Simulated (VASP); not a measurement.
# Li3Au in VASP: further runs, part 2 of 2

VASP 6.6.1. The steps go on from the part before.

### 3 Single point, PBEsol

This run uses another cell than the first one, of 16.72 Å³/atom, 0.940 times its volume.

The input, INCAR:

```
SYSTEM = Li3Au
ALGO     = Fast           ! electronic algorithm
EDIFF    = 1E-6           ! SCF threshold, eV
ENCUT    = 520            ! plane-wave cutoff, eV
GGA      = PS             ! functional
ISIF     = 2              ! what is computed and relaxed
ISMEAR   = -1             ! smearing method
LASPH    = .TRUE.         ! aspherical terms in the spheres
LCHARG   = .FALSE.        ! write CHGCAR
LREAL    = .FALSE.        ! projectors in reciprocal space
LWAVE    = .FALSE.        ! write WAVECAR
NBANDS   = 30             ! bands
NELM     = 100            ! most SCF steps
PREC     = Accurate       ! precision mode
SIGMA    = 0.1            ! smearing width, eV
```

The input, KPOINTS:

```
k-points
0
G
  5 5 5
  0 0 0
```

The input, POSCAR:

```
Li3Au
1.0
    0.0000000000      3.1510000000      3.1510000000
    3.1510000000      0.0000000000      3.1510000000
    6.5906751346      6.5906751346     -0.2886751346
Li Au
6 2
Direct
    0.2553577318      0.2553577318      0.1169634023
    0.7660731954      0.7660731954      0.3508902068
    0.5107154636      0.5107154636      0.2339268046
    0.2767886591      0.2767886591      0.5848170114
    0.7875041227      0.7875041227      0.8187438159
    0.5321463909      0.5321463909      0.7017804137
    0.0000000000      0.0000000000      0.0000000000
    0.0214309273      0.0214309273      0.4678536091
```

Potentials or basis: VASP PAW PBE potentials, release 64 (Li_sv, Au).

Run with:

```bash
cat potpaw_PBE.64/Li_sv/POTCAR potpaw_PBE.64/Au/POTCAR > POTCAR
mpirun -np 1 vasp_std > vasp.out
```

OUTCAR:

```text
SYSTEM = Li3Au
   EDIFF = 1E-6
   ENCUT = 520
   GGA = PS
   ISIF = 2
   ISMEAR = -1
   LASPH = .TRUE.
   LREAL = .FALSE.
   NELM = 100
   PREC = Accurate

 ion  position               nearest neighbor table
   1  0.255  0.255  0.117-   8 2.73   7 2.73   7 2.73   7 2.73
   2  0.766  0.766  0.351-   8 2.73   8 2.73   7 2.73   8 2.73
   3  0.511  0.511  0.234-
   4  0.277  0.277  0.585-   8 2.73   8 2.73   8 2.73
   5  0.788  0.788  0.819-   8 2.73   7 2.93   7 2.93   7 2.93
   6  0.532  0.532  0.702-
   7  0.000  0.000  0.000-   2 2.73   1 2.73   1 2.73   1 2.73   5 2.93   5 2.93   5 2.93
   8  0.021  0.021  0.468-   2 2.73   2 2.73   1 2.73   5 2.73   4 2.73   4 2.73   4 2.73   2 2.73

  LATTYP: Found a trigonal (rhomboedric) cell.
 ALAT       =     8.1914424122
 COS(alpha) =     0.8520291933

  Lattice vectors:

 A1 = (   6.5906751346,   3.4396751346,  -3.4396751346)
 A2 = (   3.4396751346,   3.4396751346,  -6.5906751346)
 A3 = (   3.4396751346,   6.5906751346,  -3.4396751346)

Analysis of symmetry for initial positions (statically):
=====================================================================
 Subroutine PRICEL returns:
 Original cell was already a primitive cell.

 Routine SETGRP: Setting up the symmetry group for a
 trigonal (rhombohedral) supercell.

 Subroutine GETGRP returns: Found  6 space group operations
 (whereof  6 operations were pure point group operations)
 out of a pool of 12 trial point group operations.

The static configuration has the point symmetry C_3v.

Analysis of symmetry for dynamics (positions and initial velocities):
=====================================================================
 Subroutine PRICEL returns:
 Original cell was already a primitive cell.

 Routine SETGRP: Setting up the symmetry group for a
 trigonal (rhombohedral) supercell.

 Subroutine GETGRP returns: Found  6 space group operations
 (whereof  6 operations were pure point group operations)
 out of a pool of 12 trial point group operations.

The dynamic configuration has the point symmetry C_3v.

 Subroutine INISYM returns: Found  6 space group operations
 (whereof  6 operations are pure point group operations),
 and found     1 'primitive' translations

----------------------------------------------------------------------------------------

                                     Primitive cell

  volume of cell :     133.7412

  direct lattice vectors                    reciprocal lattice vectors
     0.000000000  3.151000000  3.151000000    -0.155279129  0.162080439  0.155279129
     3.151000000  0.000000000  3.151000000     0.162080439 -0.155279129  0.155279129
     6.590675135  6.590675135 -0.288675135     0.074238910  0.074238910 -0.074238910

  length of vectors
     4.456186935  4.456186935  9.325091463     0.272934580  0.272934580  0.128585564

  position of ions in fractional coordinates (direct lattice)
     0.255357732  0.255357732  0.116963402
     0.766073195  0.766073195  0.350890207
     0.510715464  0.510715464  0.233926805
     0.276788659  0.276788659  0.584817011
     0.787504123  0.787504123  0.818743816
     0.532146391  0.532146391  0.701780414
[... 44 lines left out ...]
  0.400000  0.000000  0.000000      6.000000
  0.200000  0.200000  0.000000      6.000000
  0.400000  0.200000  0.000000     12.000000
 -0.400000  0.200000  0.000000     12.000000
[... 11 lines left out ...]
  0.000000  0.000000  0.400000      2.000000
  0.400000  0.000000  0.400000      6.000000
   k-points           NKPTS =     19   k-points in BZ     NKDIM =     19   number of bands    NBANDS=     30
   number of dos      NEDOS =    301   number of ions     NIONS =      8
   total plane-waves  NPLWV =  90720
   dimension x,y,z NGX =    36 NGY =   36 NGZ =   70
   dimension x,y,z NGXF=    72 NGYF=   72 NGZF=  140
   ions per type =               6   2
   NGX,Y,Z   is equivalent  to a cutoff of  13.43, 13.43, 12.48 a.u.
   NGXF,Y,Z  is equivalent  to a cutoff of  26.86, 26.86, 24.96 a.u.
 SYSTEM =  Li3Au
   PREC   = accura    normal or accurate (medium, high low for compatibility)
   ISTART =      0    job   : 0-new  1-cont  2-samecut
   ICHARG =      2    charge: 1-file 2-atom 10-const
   ISPIN  =      1    spin polarized calculation?
   LNONCOLLINEAR =      F non collinear calculations
   LSORBIT =      F    spin-orbit coupling
   LASPH  =      T    aspherical Exc in radial PAW
   ENCUT  =  520.0 eV  38.22 Ry    6.18 a.u.   8.29  8.29 17.34*2*pi/ulx,y,z
   NELM   =    100;   NELMIN=  2; NELMDL= -5     # of ELM steps
   EDIFF  = 0.1E-05   stopping-criterion for ELM
   LREAL  =      F    real-space projection
   EDIFFG = 0.1E-04   stopping-criterion for IOM
   NSW    =      0    number of steps for IOM
   IBRION =     -1    ionic relax: 0-MD 1-quasi-New 2-CG
   NFREE  =      0    steps in history (QN), initial steepest desc. (CG)
   ISIF   =      2    stress and relaxation
   ISYM   =      2    0-nonsym 1-usesym 2-fastsym
   POTIM  = 0.5000    time-step for ionic-motion
   TEBEG  =    0.0;   TEEND  =   0.0 temperature during run
   PSTRESS=    0.0 pullay stress
   NELECT =      40.0000    total number of electrons
   NUPDOWN=      -1.0000    fix difference up-down
   EMIN   =  10.00;   EMAX   =-10.00  energy-range for DOS
   EFERMI =   0.00;   METHOD = LEGACY
   ISMEAR =    -1;   SIGMA  =   0.10  broadening in eV -4-tet -1-fermi 0-gaus
   EFERMI_NEDOS =   21; number of points for ismear=-14 and -15
   IALGO  =     68    algorithm
   IMIX   =      4    mixing-type and parameters
     AMIX     =   0.40;   BMIX     =  1.00
     AMIX_MAG =   1.60;   BMIX_MAG =  1.00
  volume/ion in A,a.u.               =      16.72       112.82
  Fermi-wavevector in a.u.,A,eV,Ry     =   1.094813  2.068896 16.308140  1.198614
  Thomas-Fermi vector in A             =   2.231124
   LORBIT       =      0    0 simple, 1 ext, 2 COOP (PROOUT), +10 PAW based schemes
   GGA     = PS    functional components
   LHFCALC =     F    Hartree Fock is set to
   AEXX    =    0.0000 exact exchange contribution
   IVDW    =     0    specifies the selected vdW correction
   LEPSILON=     F    determine dielectric tensor
   LRPA    =     F    only Hartree local field effects (RPA)
 non-spin polarized calculation
 RMM-DIIS sequential band-by-band and
  energy-cutoff  :      520.00
  volume of cell :      133.74
 maximum number of plane-waves:      3623
 NGX is ok and might be reduce to    36
   NGX = 17   NGY = 17   NGZ = 35

 number of electron      40.0000001 magnetization

 Free energy of the ion-electron system (eV)
  ---------------------------------------------------
  ext. energy  EPLUGINS =         0.00000000
  ---------------------------------------------------
  free energy    TOTEN  =       -22.29142866 eV

  energy without entropy =      -22.19996865  energy(sigma->0) =      -22.24569865

 E-fermi :   3.0610     XC(G=0):  -8.9179

 val. band max:        3.0245313576   @ k =   0.4000   0.0000   0.0000
 cond. band min:       3.1058234800   @ k =  -0.2000  -0.2000   0.2000
 fundamental gap:      0.0812921224
 Fermi energy:         3.0609555970

 k-point     1 :       0.0000    0.0000    0.0000
  band No.  band energies     occupation
      1     -42.9150      2.00000
      2     -42.6718      2.00000
      3     -42.4601      2.00000
      4     -42.1886      2.00000
      5     -42.1317      2.00000
      6     -41.9848      2.00000
[... 616 lines left out ...]
     29       9.9453      0.00000
     30      10.4058      0.00000

------------------------ aborting loop because EDIFF is reached ----------------------------------------

  FORCE on cell =-STRESS in cart. coord.  units (eV):
  Direction    XX          YY          ZZ          XY          YZ          ZX
  --------------------------------------------------------------------------------------
  -------------------------------------------------------------------------------------
  Total       -2.3238949     -2.3238949     -2.3238949     -0.8628330      0.8628330      0.8628330
  in kB      -27.8395268    -27.8395268    -27.8395268    -10.3364661     10.3364661     10.3364661
  external PRESSURE =     -27.8395268 kB  Pullay stress =       0.0000000 kB

 VOLUME and BASIS-vectors are now :
 -----------------------------------------------------------------------------
  energy-cutoff  :      520.00
  volume of cell :      133.74
      direct lattice vectors                 reciprocal lattice vectors
     0.000000000  3.151000000  3.151000000    -0.155279129  0.162080439  0.155279129
     3.151000000  0.000000000  3.151000000     0.162080439 -0.155279129  0.155279129
     6.590675135  6.590675135 -0.288675135     0.074238910  0.074238910 -0.074238910

 POSITION                                       TOTAL-FORCE (eV/Angst)
 -----------------------------------------------------------------------------------
      1.57550      1.57550      1.57550        -0.205186     -0.205186      0.205186
      4.72650      4.72650      4.72650        -0.002380     -0.002380      0.002380
      3.15100      3.15100      3.15100        -0.130663     -0.130663      0.130663
      4.72650      4.72650      1.57550         0.014802      0.014802     -0.014802
      7.87750      7.87750      4.72650         0.316882      0.316882     -0.316882
      6.30200      6.30200      3.15100         0.066655      0.066655     -0.066655
      0.00000      0.00000      0.00000        -0.160366     -0.160366      0.160366
      3.15100      3.15100      0.00000         0.100256      0.100256     -0.100256
 -----------------------------------------------------------------------------------
    total drift:                                0.000185      0.000185     -0.000192

  FREE ENERGIE OF THE ION-ELECTRON SYSTEM (eV)
  ---------------------------------------------------
  free  energy   TOTEN  =       -22.2914286558 eV

  energy  without entropy=      -22.1999686480  energy(sigma->0) =      -22.24569865
```

Wall time 3.6 min (1 thread of Intel Xeon Platinum 8175M at 2.50GHz (Skylake/Cascade Lake), shared host); peak memory 0.31 GiB.

Results:

```
Free energy            : -22.2914 eV
Largest force          : 0.549 eV/Å
Band gap on the k mesh : none (metal or under the smearing width)
```

Forces on the atoms (eV/Å):
```
Li  -0.205 -0.205  0.205
Li  -0.002 -0.002  0.002
Li  -0.131 -0.131  0.131
Li   0.015  0.015 -0.015
Li   0.317  0.317 -0.317
Li   0.067  0.067 -0.067
Au  -0.160 -0.160  0.160
Au   0.100  0.100 -0.100
```

Levels at points of the mesh, in eV from the Fermi level:
```
           k point  band 16  band 17  band 18  band 19  band 20  band 21  band 22  band 23  band 24  band 25
(0.00, 0.00, 0.00)    -3.75    -3.75    -3.54    -2.11     3.20     3.20     3.35     4.19     4.19     4.55
```

Caveat: the cutoff is under 1.25 times the usual one of these potentials, so pressure, stress and relaxed cells hold a basis-set (Pulay) error; the PAW data sets were made with another functional, which shifts forces and pressure a little.
